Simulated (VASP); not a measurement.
# VOs (P-6m2) in VASP: notebook, part 2 of 2

VASP 6.6.1. Earlier steps stand in the parts before.

**3. Single point, PBEsol, collinear spin, ferromagnetic start**

File INCAR:

```
SYSTEM = VOs
PREC = Accurate ; ENCUT = 600
EDIFF = 1E-6 ; ISMEAR = -1
SIGMA = 0.1 ; LREAL = .False.
LASPH = .True. ; NELM = 200
ALGO = Normal ; ISIF = 2
LWAVE = .False. ; LCHARG = .False.
ISPIN = 2 ; MAGMOM = 1.23 0.11
LORBIT = 11 ; NUPDOWN = 1.5
LMAXMIX = 4 ; GGA = PS
NBANDS = 22 ; GGA_COMPAT = .False.
```

File KPOINTS:

```
Automatic mesh
0
Gamma
  14 14 8
  0 0 0
```

File POSCAR:

```
VOs
1.0
    2.7634120000      0.0000000000      0.0000000000
   -1.3817060000      2.3931850000      0.0000000000
    0.0000000000      0.0000000000      4.2580210000
V Os
1 1
Direct
    0.6666666667      0.3333333333      0.0000000000
    0.0000000000      0.0000000000      0.5000000000
```

Potentials or basis: VASP PAW PBE potentials, release 64 (V_sv, Os).

On the command line:

```
cat potpaw_PBE.64/V_sv/POTCAR potpaw_PBE.64/Os/POTCAR > POTCAR
mpirun -np 1 vasp_std > vasp.out
```

OUTCAR:

```text
SYSTEM = VOs
   PREC = Accurate
   ENCUT = 600
   EDIFF = 1E-6
   ISMEAR = -1
   LREAL = .False.
   LASPH = .True.
   NELM = 200
   ISIF = 2
   ISPIN = 2
   LORBIT = 11
   NUPDOWN = 1.5
   GGA = PS

 ion  position               nearest neighbor table
   1  0.667  0.333  0.000-   2 2.66   2 2.66   2 2.66   2 2.66   2 2.66   2 2.66
   2  0.000  0.000  0.500-   1 2.66   1 2.66   1 2.66   1 2.66   1 2.66   1 2.66

  LATTYP: Found a hexagonal cell.
 ALAT       =     2.7634120000
 C/A-ratio  =     1.5408563761

  Lattice vectors:

 A1 = (   2.7634120000,   0.0000000000,   0.0000000000)
 A2 = (  -1.3817060000,   2.3931850000,   0.0000000000)
 A3 = (   0.0000000000,   0.0000000000,   4.2580210000)

Analysis of symmetry for initial positions (statically):
=====================================================================
 Subroutine PRICEL returns:
 Original cell was already a primitive cell.

 Routine SETGRP: Setting up the symmetry group for a
 hexagonal supercell.

 Subroutine GETGRP returns: Found 12 space group operations
 (whereof 12 operations were pure point group operations)
 out of a pool of 24 trial point group operations.

The static configuration has the point symmetry D_3h.

Analysis of symmetry for dynamics (positions and initial velocities):
=====================================================================
 Subroutine PRICEL returns:
 Original cell was already a primitive cell.

 Routine SETGRP: Setting up the symmetry group for a
 hexagonal supercell.

 Subroutine GETGRP returns: Found 12 space group operations
 (whereof 12 operations were pure point group operations)
 out of a pool of 24 trial point group operations.

The dynamic configuration has the point symmetry D_3h.

Analysis of structural, dynamic, and magnetic symmetry:
=====================================================================
 Subroutine PRICEL returns:
 Original cell was already a primitive cell.

 Routine SETGRP: Setting up the symmetry group for a
 hexagonal supercell.

 Subroutine GETGRP returns: Found 12 space group operations
[... 139 lines left out ...]
   NGX = 11   NGY = 11   NGZ = 17

 number of electron      20.9999999 magnetization       1.4999968

 Free energy of the ion-electron system (eV)
  ---------------------------------------------------
  ext. energy  EPLUGINS =         0.00000000
  ---------------------------------------------------
  free energy    TOTEN  =       -21.79948916 eV

  energy without entropy =      -21.73019969  energy(sigma->0) =      -21.76484442

 E-fermi :   8.8947     XC(G=0): -13.4507

 val. band max:        9.2433318073   @ k =   0.1429   0.0714   0.0000
 cond. band min:       8.9031088547   @ k =   0.3571   0.0000   0.1250
 fundamental gap:     -0.3402229526
 Fermi energy:         9.2467870920

 spin component 1

 k-point     1 :       0.0000    0.0000    0.0000
  band No.  band energies     occupation
      1     -55.2509      1.00000
      2     -29.1957      1.00000
      3     -28.9300      1.00000
      4     -28.9300      1.00000
      5      -0.0633      1.00000
      6       3.4457      1.00000
[... 589 lines left out ...]
     21      24.6730      0.00000
     22      25.3018      0.00000

 [... further k-points ...]

 spin component 2

 k-point     1 :       0.0000    0.0000    0.0000
  band No.  band energies     occupation
      1     -54.1754      1.00000
      2     -28.1898      1.00000
      3     -27.8286      1.00000
      4     -27.8286      1.00000
      5       0.2403      1.00000
      6       3.8626      1.00000
[... 589 lines left out ...]
     21      25.0497      0.00000
     22      25.7321      0.00000

 [... further k-points ...]
[... 5 lines left out ...]
  --------------------------------------------------------------------------------------
  -------------------------------------------------------------------------------------
  Total       -1.0598224     -1.0598224     -1.5396415     -0.0000000      0.0000000      0.0000000
  in kB      -60.2995364    -60.2995367    -87.5992697     -0.0000000      0.0000000      0.0000000
  external PRESSURE =     -69.3994476 kB  Pullay stress =       0.0000000 kB

 VOLUME and BASIS-vectors are now :
 -----------------------------------------------------------------------------
  energy-cutoff  :      600.00
  volume of cell :       28.16
      direct lattice vectors                 reciprocal lattice vectors
     2.763412000  0.000000000  0.000000000     0.361871484  0.208926598  0.000000000
    -1.381706000  2.393185000  0.000000000     0.000000000  0.417853196  0.000000000
     0.000000000  0.000000000  4.258021000     0.000000000  0.000000000  0.234850885

 POSITION                                       TOTAL-FORCE (eV/Angst)
 -----------------------------------------------------------------------------------
      1.38171      0.79773      0.00000         0.000000      0.000000      0.000000
      0.00000      0.00000      2.12901        -0.000000      0.000000      0.000000
 -----------------------------------------------------------------------------------
    total drift:                               -0.000000      0.000000      0.000000

  FREE ENERGIE OF THE ION-ELECTRON SYSTEM (eV)
  ---------------------------------------------------
  free  energy   TOTEN  =       -21.7994891574 eV

  energy  without entropy=      -21.7301996859  energy(sigma->0) =      -21.76484442

 total charge

# of ion       s       p       d       tot
------------------------------------------
    1        2.320   6.241   3.050  11.611
    2        0.684   0.663   6.041   7.388
--------------------------------------------------
tot          3.004   6.904   9.091  18.999

 magnetization (x)

# of ion       s       p       d       tot
------------------------------------------
    1        0.016   0.047   1.095   1.158
    2       -0.001   0.067   0.078   0.144
--------------------------------------------------
tot          0.015   0.114   1.173   1.302
```

OSZICAR:

```text
N       E                     dE             d eps       ncg     rms          rms(c)
DAV:   1     0.226133099701E+03    0.22613E+03   -0.12376E+04 10560   0.111E+03
DAV:   2    -0.164356026206E+02   -0.24257E+03   -0.22995E+03 10722   0.367E+02
DAV:   3    -0.239669929217E+02   -0.75314E+01   -0.74357E+01 12564   0.714E+01
DAV:   4    -0.240162502664E+02   -0.49257E-01   -0.49241E-01 11376   0.599E+00
DAV:   5    -0.240166099466E+02   -0.35968E-03   -0.35968E-03 12558   0.507E-01    0.232E+01
DAV:   6    -0.234102564539E+02    0.60635E+00   -0.16431E+01 11610   0.286E+01    0.136E+01
DAV:   7    -0.227011853094E+02    0.70907E+00   -0.23751E+01 12206   0.267E+01    0.846E+00
DAV:   8    -0.218136195395E+02    0.88757E+00   -0.29910E+00 11802   0.103E+01    0.157E+00
DAV:   9    -0.218021695364E+02    0.11450E-01   -0.10660E-01 11780   0.186E+00    0.916E-01
DAV:  10    -0.218006237533E+02    0.15458E-02   -0.41472E-03 11304   0.594E-01    0.361E-01
DAV:  11    -0.217995516831E+02    0.10721E-02   -0.33738E-03 12168   0.441E-01    0.166E-01
DAV:  12    -0.217994910555E+02    0.60628E-04   -0.25787E-04 11442   0.130E-01    0.874E-02
DAV:  13    -0.217994883489E+02    0.27066E-05   -0.29165E-05 12696   0.284E-02    0.274E-02
DAV:  14    -0.217994894040E+02   -0.10551E-05   -0.35657E-06 11636   0.133E-02    0.583E-03
DAV:  15    -0.217994891574E+02    0.24657E-06   -0.10728E-06  6066   0.686E-03
   1 F= -.21799489E+02 E0= -.21764844E+02  d E =-.692895E-01  mag=     1.5000
```

stdout:

```text
POSCAR found type information on POSCAR V Os
 POSCAR found :  2 types and       2 ions
 scaLAPACK will be used
 -----------------------------------------------------------------------------
|                                                                             |
|                                                                             |
|     You enforced a specific xc type in the INCAR file but a different       |
|     I HOPE YOU KNOW WHAT YOU ARE DOING!                                     |
|                                                                             |
 -----------------------------------------------------------------------------

 LDA part: xc-table for (Slater+PW92), standard interpolation
 POSCAR, INCAR and KPOINTS ok, starting setup
 FFT: planning ... GRIDC
 FFT: planning ... GRID_SOFT
 FFT: planning ... GRID
 WAVECAR not read
 entering main loop
```

It took 3.8 min on 1 thread of Intel Xeon 8259CL, shared host; peak memory 0.28 GiB.

Results:

```yaml
Free_energy: -21.7995 eV
Pressure: -6.9 GPa
Net_moment: 1.50 μB per cell
Site_moments: V +1.16; Os +0.14 μB
Valence_electrons_inside_the_program's_atomic_spheres: V 11.61; Os 7.39
```

Caveat: the PAW data sets were made with another functional, which shifts forces and pressure a little; spin-orbit coupling is left out, which moves the levels of the heavy elements; the total moment is fixed, so each spin has its own Fermi level.

**4. Single point, PBEsol, collinear spin, ferromagnetic start**

File INCAR:

```
PREC = Accurate ; ENCUT = 600
EDIFF = 1E-6 ; ISMEAR = -1
SIGMA = 0.1 ; LREAL = False
LASPH = True ; NELM = 200
ALGO = Normal ; ISIF = 2
LWAVE = False ; LCHARG = False
ISPIN = 2 ; MAGMOM = 1.42 0.19
LORBIT = 11 ; NUPDOWN = 1.8
LMAXMIX = 4 ; GGA = PS
NBANDS = 22 ; GGA_COMPAT = False
```

File KPOINTS:

```
Automatic mesh
0
Gamma
  14 14 8
```

POSCAR is that of step 3.

On the command line:

```
cat potpaw_PBE.64/V_sv/POTCAR potpaw_PBE.64/Os/POTCAR > POTCAR
mpirun -np 1 vasp_std > vasp.out
```

Wall time 3.4 min (1 thread of Intel Xeon 8259CL, shared host); peak memory 0.28 GiB.

It converged, with:

```
Free energy                                           : -21.7321 eV
Pressure                                              : -5.6 GPa
Net moment                                            : 1.80 μB per cell
Site moments                                          : V +1.34; Os +0.22 μB
Valence electrons inside the program's atomic spheres : V 11.61; Os 7.39
```

Stress tensor (GPa, compression positive):
```
-4.65  0.00  0.00
 0.00 -4.65  0.00
 0.00  0.00 -7.59
```

Caveat: the PAW data sets were made with another functional, which shifts forces and pressure a little; spin-orbit coupling is left out, which moves the levels of the heavy elements; the total moment is fixed, so each spin has its own Fermi level.

**5. Summary**

```csv
fixed moment (μB),pressure (GPa),moment (μB)
1.2,-7.9,1.20
1.5,-6.9,1.50
1.8,-5.6,1.80
```

Alike in all rows: task single point; level PBEsol; potentials or basis VASP PAW PBE potentials, release 64 (V_sv, Os); spin collinear, ferromagnetic start; cell as given; k mesh 14 × 14 × 8; cutoff (eV) 600; smearing fermi-dirac 0.1 eV.

Caveats: the PAW data sets were made with another functional, which shifts forces and pressure a little; spin-orbit coupling is left out, which moves the levels of the heavy elements; the total moment is fixed, so each spin has its own Fermi level.

Total energies depend on the potentials used, so only differences within one code and one set of settings carry meaning.
